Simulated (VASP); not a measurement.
CdAg:

```
Cd Ag
1.0
     3.33000    0.00000    0.00000
     0.00000    3.33000    0.00000
     0.00000    0.00000    3.33000
Cd Ag
1 1
Direct
  0.50000 0.50000 0.50000
  0.00000 0.00000 0.00000
```

| Property | Result |
| --- | --- |
| Program | VASP 6.6.1 |
| Task | relaxation of cell and atoms |
| Functional | PBE |
| Potentials or basis | VASP PAW PBE potentials, release 64 (Cd, Ag) |
| Cutoff | 600 eV |
| k mesh | 12 × 12 × 12 |
| Occupations | gaussian, width 0.1 eV |
| Spin | no spin polarisation |

At the start: pressure 4.7 GPa; volume 18.46 Å³/atom.

Q: Where does the relaxation end?

A: Over 3 steps the energy falls by 14.2 meV/atom and the volume is 19.49 Å³/atom (+5.6 %); space group Pm-3m (No. 221, to 0.05 Å).

Step by step:
| step | energy change (eV) | largest force (eV/Å) | pressure (GPa) | volume (Å³) |
| --- | --- | --- | --- | --- |
| 1 | 0.0000 | 0.0000 | 4.69 | 36.93 |
| 2 | -0.0239 | 0.0000 | -1.59 | 39.89 |
| 3 | -0.0284 | 0.0000 | 0.02 | 38.99 |

Final structure:
```cif
data_structure
_symmetry_space_group_name_H-M 'P 1'
_symmetry_Int_Tables_number 1
_cell_length_a 3.3908
_cell_length_b 3.3908
_cell_length_c 3.3908
_cell_angle_alpha 90.000
_cell_angle_beta 90.000
_cell_angle_gamma 90.000
_cell_volume 38.99
loop_
_atom_site_label
_atom_site_type_symbol
_atom_site_fract_x
_atom_site_fract_y
_atom_site_fract_z
_atom_site_occupancy
Cd1 Cd 0.50000 0.50000 0.50000 1
Ag1 Ag 0.00000 0.00000 0.00000 1
```

Run time: the PBE cell relaxation behind this (2 atoms in its input) took 53 s (wall time) on one MPI rank of Intel Xeon 6975P-C (Granite Rapids). Command: `mpirun -np 1 vasp_std > vasp.out`. The host was shared with other jobs.
